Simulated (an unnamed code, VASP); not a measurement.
# Ni3GeC in two plane-wave programs, part 2 of 3

One calculation is typed for both programs; each brings its own data sets. How far apart do they land? The cell is taken from a series of runs on this material, whose earlier steps may have relaxed, scaled, displaced or heated it; both programs get it as it stands.

VASP 6.6.1 and the unnamed code.

So far: The starting structure; the unnamed code: zone-centre phonons, PBEsol.

## (3) VASP: zone-centre phonons, PBEsol

Level of this step: PBEsol, no spin polarisation; plane waves and PAW (Ni, Ge_d, C) (VASP).

The same cell, functional, mesh and smearing now go to VASP, with its own data sets.

Lines of VASP's logs that name or quote its potential files are left out.

Input file INCAR:

```
SYSTEM = Ni3GeC
PREC = Accurate
ENCUT = 600
EDIFF = 1E-08
NELM = 120
ISMEAR = 1
SIGMA = 0.2
LREAL = .FALSE.
ALGO = Normal
GGA = PS
NBANDS = 30
LASPH = .TRUE.
LORBIT = 11
LWAVE = .FALSE.
LCHARG = .FALSE.
ISIF = 2
IBRION = 8
GGA_COMPAT = .FALSE.
KPAR = 2
```

Input file POSCAR:

```
Ni3GeC
1.0
    3.7988913019      0.0000000000      0.0000000000
    0.0000000000      3.7988913019      0.0000000000
    0.0000000000      0.0000000000      3.7988913019
Ni Ge C
3 1 1
Direct
    0.0000000000      0.5000000000      0.5000000000
    0.5000000000      0.5000000000      0.0000000000
    0.5000000000      0.0000000000      0.5000000000
    0.0000000000      0.0000000000      0.0000000000
    0.5000000000      0.5000000000      0.5000000000
```

Input file KPOINTS:

```
Automatic mesh
0
Gamma
12 12 12
0 0 0
```

PAW data sets: Ni, Ge_d and C (PBE family, release 64).

Started as:

```bash
$ mpirun -np 2 vasp_std
```

The log of the run:

```text
[banner, memory and clock lines left out]
running    2 mpi-ranks, on    1 nodes
 distrk:  each k-point on    1 cores,    2 groups
 distr:  one band on    1 cores,    1 groups

 POSCAR found type information on POSCAR NiGeC
 POSCAR found :  3 types and       5 ions
|                                                                             |
|               ----> ADVICE to this user running VASP <----                  |
|                                                                             |
|     You enforced a specific xc type in the INCAR file but a different       |
|     [... a line on the potential file left out ...]
|     I HOPE YOU KNOW WHAT YOU ARE DOING!                                     |
|                                                                             |

 LDA part: xc-table for (Slater+PW92), standard interpolation
 POSCAR, INCAR and KPOINTS ok, starting setup
 FFT: planning ... GRIDC
 FFT: planning ... GRID_SOFT
 FFT: planning ... GRID
 WAVECAR not read
 entering main loop
       N       E                     dE             d eps       ncg     rms          rms(c)
DAV:   1     0.396008713162E+03    0.39601E+03   -0.24025E+04  5386   0.375E+03
DAV:   2     0.204165021993E+02   -0.37559E+03   -0.35704E+03  5040   0.660E+02
DAV:   3    -0.357541005281E+02   -0.56171E+02   -0.53956E+02  5354   0.202E+02
DAV:   4    -0.387160856287E+02   -0.29620E+01   -0.29198E+01  5904   0.497E+01
DAV:   5    -0.387986129514E+02   -0.82527E-01   -0.82475E-01  5636   0.794E+00    0.254E+01
DAV:   6    -0.391609426613E+02   -0.36233E+00   -0.68644E+01  6082   0.117E+02    0.230E+01
DAV:   7    -0.327726394333E+02    0.63883E+01   -0.22106E+01  5654   0.792E+01    0.509E+00
DAV:   8    -0.328498960757E+02   -0.77257E-01   -0.20775E+00  5668   0.868E+00    0.270E+00
DAV:   9    -0.328149254407E+02    0.34971E-01   -0.76304E-02  7186   0.360E+00    0.463E-01
DAV:  10    -0.328149164757E+02    0.89650E-05   -0.14214E-02  5812   0.100E+00    0.219E-01
DAV:  11    -0.328149380294E+02   -0.21554E-04   -0.10814E-03  6866   0.330E-01    0.771E-02
DAV:  12    -0.328149147988E+02    0.23231E-04   -0.21409E-04  7270   0.231E-01    0.438E-02
DAV:  13    -0.328149112735E+02    0.35254E-05   -0.35069E-05  7234   0.816E-02    0.131E-02
DAV:  14    -0.328149084978E+02    0.27757E-05   -0.10724E-05  7646   0.426E-02    0.407E-03
DAV:  15    -0.328149082403E+02    0.25752E-06   -0.11363E-06  5678   0.916E-03    0.190E-03
DAV:  16    -0.328149082368E+02    0.34352E-08   -0.14775E-07  7578   0.442E-03    0.576E-04
DAV:  17    -0.328149082161E+02    0.20764E-07   -0.16179E-08  4188   0.914E-04    0.203E-04
DAV:  18    -0.328149082206E+02   -0.45520E-08   -0.90345E-10  3036   0.279E-04
   1 F= -.32814908E+02 E0= -.32813448E+02  d E =-.438214E-02
 Linear response reoptimize wavefunctions to high precision
DAV:   1    -0.328149082222E+02   -0.15607E-08   -0.19462E-10  3090   0.135E-04
DAV:   2    -0.328149082222E+02   -0.51841E-10   -0.72464E-11  2916   0.773E-05
 Linear response DOF=           4
 Linear response progress:
  Degree of freedom:   1/  4
       N       E                     dE             d eps       ncg     rms          rms(c)
RMM:   1    -0.194533189857E+00   -0.19453E+00   -0.11177E-01 25183   0.219E+00
RMM:   2    -0.185841384022E+00    0.86918E-02   -0.81454E-03 19680   0.789E-01    0.170E-01
RMM:   3    -0.186175174151E+00   -0.33379E-03   -0.84029E-04 22824   0.175E-01    0.977E-02
RMM:   4    -0.186549268994E+00   -0.37409E-03   -0.14968E-04 23079   0.854E-02    0.640E-02
RMM:   5    -0.186557818505E+00   -0.85495E-05   -0.64895E-05 19473   0.666E-02    0.263E-02
RMM:   6    -0.186618444432E+00   -0.60626E-04   -0.83022E-06 21667   0.219E-02    0.478E-03
RMM:   7    -0.186627449446E+00   -0.90050E-05   -0.12328E-06 21024   0.948E-03    0.297E-03
RMM:   8    -0.186636134082E+00   -0.86846E-05   -0.19304E-07 22128   0.451E-03    0.106E-03
RMM:   9    -0.186637826231E+00   -0.16921E-05   -0.67385E-08 22620   0.135E-03    0.224E-04
RMM:  10    -0.186637341536E+00    0.48470E-06   -0.43480E-09 23870   0.371E-04    0.696E-05
RMM:  11    -0.186637123663E+00    0.21787E-06   -0.44160E-09 23289   0.134E-04    0.236E-05
RMM:  12    -0.186636999342E+00    0.12432E-06   -0.26547E-09 24359   0.629E-05    0.867E-06
RMM:  13    -0.186636945457E+00    0.53885E-07   -0.36967E-09 24335   0.404E-05    0.179E-06
RMM:  14    -0.186636954697E+00   -0.92397E-08   -0.37731E-09 23853   0.349E-05    0.569E-07
 first order change of Fermi-energy   0.16000E-02
 force on displaced ion       1 direction 1 : -15.236   0.000   0.000
 Linear response progress:
  Degree of freedom:   2/  4
       N       E                     dE             d eps       ncg     rms          rms(c)
RMM:   1    -0.198419117230E+00   -0.19842E+00   -0.14469E-01 42629   0.207E+00
RMM:   2    -0.190332593952E+00    0.80865E-02   -0.68798E-03 35648   0.703E-01    0.180E-01
RMM:   3    -0.190402378010E+00   -0.69784E-04   -0.53337E-04 39506   0.143E-01    0.109E-01
RMM:   4    -0.190799284692E+00   -0.39691E-03   -0.20543E-04 39958   0.900E-02    0.285E-02
RMM:   5    -0.190803336401E+00   -0.40517E-05   -0.23615E-05 37696   0.415E-02    0.222E-02
RMM:   6    -0.190798386508E+00    0.49499E-05   -0.46472E-06 37097   0.182E-02    0.458E-03
RMM:   7    -0.190796238354E+00    0.21482E-05   -0.73919E-07 39154   0.699E-03    0.253E-03
RMM:   8    -0.190794386552E+00    0.18518E-05   -0.29450E-07 34477   0.406E-03    0.196E-03
RMM:   9    -0.190793136130E+00    0.12504E-05   -0.49249E-08 36213   0.184E-03    0.578E-04
RMM:  10    -0.190788158395E+00    0.49777E-05    0.10593E-08 39037   0.591E-04    0.247E-04
RMM:  11    -0.190784701414E+00    0.34570E-05   -0.25074E-09 41289   0.218E-04    0.358E-05
RMM:  12    -0.190784694676E+00    0.67386E-08   -0.22419E-09 39758   0.107E-04    0.126E-05
 first order change of Fermi-energy  -0.54323E-03
 force on displaced ion       1 direction 2 :   0.000   0.356   0.000
 Linear response progress:
  Degree of freedom:   3/  4
       N       E                     dE             d eps       ncg     rms          rms(c)
RMM:   1    -0.188666657368E+00   -0.18867E+00    0.67738E+00 13090   0.527E+01
RMM:   2    -0.195147358195E+00   -0.64807E-02   -0.12670E-02 22905   0.756E-01    0.473E-02
RMM:   3    -0.195165597537E+00   -0.18239E-04   -0.10211E-03 22791   0.219E-01    0.277E-02
RMM:   4    -0.195073362347E+00    0.92235E-04   -0.12328E-04 24543   0.842E-02    0.459E-03
RMM:   5    -0.195064132215E+00    0.92301E-05   -0.20921E-05 23730   0.339E-02    0.883E-03
RMM:   6    -0.195062897800E+00    0.12344E-05   -0.57900E-06 22592   0.186E-02    0.337E-03
RMM:   7    -0.195063236792E+00   -0.33899E-06   -0.19462E-06 24007   0.781E-03    0.127E-03
RMM:   8    -0.195064125905E+00   -0.88911E-06   -0.55851E-07 22703   0.443E-03    0.530E-04
RMM:   9    -0.195066357114E+00   -0.22312E-05   -0.48158E-07 25797   0.202E-03    0.254E-04
RMM:  10    -0.195067905682E+00   -0.15486E-05   -0.46496E-07 25996   0.115E-03    0.102E-04
RMM:  11    -0.195068612320E+00   -0.70664E-06   -0.50546E-07 26453   0.690E-04    0.391E-05
RMM:  12    -0.195069044591E+00   -0.43227E-06   -0.31900E-07 26140   0.456E-04    0.526E-06
RMM:  13    -0.195069099059E+00   -0.54468E-07   -0.26686E-07 27177   0.312E-04    0.451E-06
RMM:  14    -0.195069135816E+00   -0.36758E-07   -0.16911E-07 25715   0.227E-04    0.398E-06
RMM:  15    -0.195069196374E+00   -0.60558E-07   -0.14047E-07 25700   0.174E-04    0.178E-06
RMM:  16    -0.195069233611E+00   -0.37236E-07   -0.68731E-08 25911   0.137E-04    0.261E-07
RMM:  17    -0.195069238479E+00   -0.48682E-08   -0.61862E-08 25016   0.109E-04    0.878E-07
 first order change of Fermi-energy  -0.27544E-03
 force on displaced ion       4 direction 1 :  -2.430  -0.000   0.000
 Linear response progress:
  Degree of freedom:   4/  4
       N       E                     dE             d eps       ncg     rms          rms(c)
RMM:   1    -0.125122163006E+00   -0.12512E+00    0.12043E-01 26568   0.188E+00
RMM:   2    -0.121088629320E+00    0.40335E-02   -0.10976E-02 19758   0.831E-01    0.159E-01
RMM:   3    -0.121746898195E+00   -0.65827E-03   -0.22592E-03 22647   0.224E-01    0.783E-02
RMM:   4    -0.122358130751E+00   -0.61123E-03   -0.36311E-04 22363   0.104E-01    0.414E-02
RMM:   5    -0.122380774080E+00   -0.22643E-04   -0.57960E-05 20989   0.610E-02    0.316E-02
RMM:   6    -0.122417687085E+00   -0.36913E-04   -0.98359E-06 21720   0.238E-02    0.618E-03
RMM:   7    -0.122418680926E+00   -0.99384E-06   -0.92932E-07 22441   0.657E-03    0.132E-03
RMM:   8    -0.122420021511E+00   -0.13406E-05   -0.34999E-08 21767   0.294E-03    0.659E-04
RMM:   9    -0.122420611675E+00   -0.59016E-06   -0.48062E-08 22736   0.126E-03    0.203E-04
RMM:  10    -0.122419741779E+00    0.86990E-06   -0.10278E-08 24269   0.314E-04    0.639E-05
RMM:  11    -0.122419811134E+00   -0.69355E-07   -0.58996E-11 23151   0.119E-04    0.198E-05
RMM:  12    -0.122419788838E+00    0.22296E-07    0.22328E-09 24642   0.596E-05    0.609E-06
RMM:  13    -0.122419804969E+00   -0.16130E-07    0.22682E-09 23677   0.441E-05    0.119E-06
RMM:  14    -0.122419796970E+00    0.79989E-08    0.54363E-09 22739   0.397E-05    0.303E-07
 first order change of Fermi-energy   0.30749E-03
 force on displaced ion       5 direction 1 : -11.712   0.000  -0.000
 Linear response finished
```

(Part 2 of 3 ends here.)

[Lines on the potential files, build, host, timing and source positions are cut from VASP's logs without a mark.]

[Logs are printed without paths, hosts, clocks, repeated set-up lines and the standing remarks that a program may print on its own settings, such as how far it seeks lower states.]

[Hosts, paths, dates, database ids (printed as entryN), source tags and the programs' standing remarks are cut or masked in the printed files.]

[VASP runs that did not converge can be left out without a line of their own.]
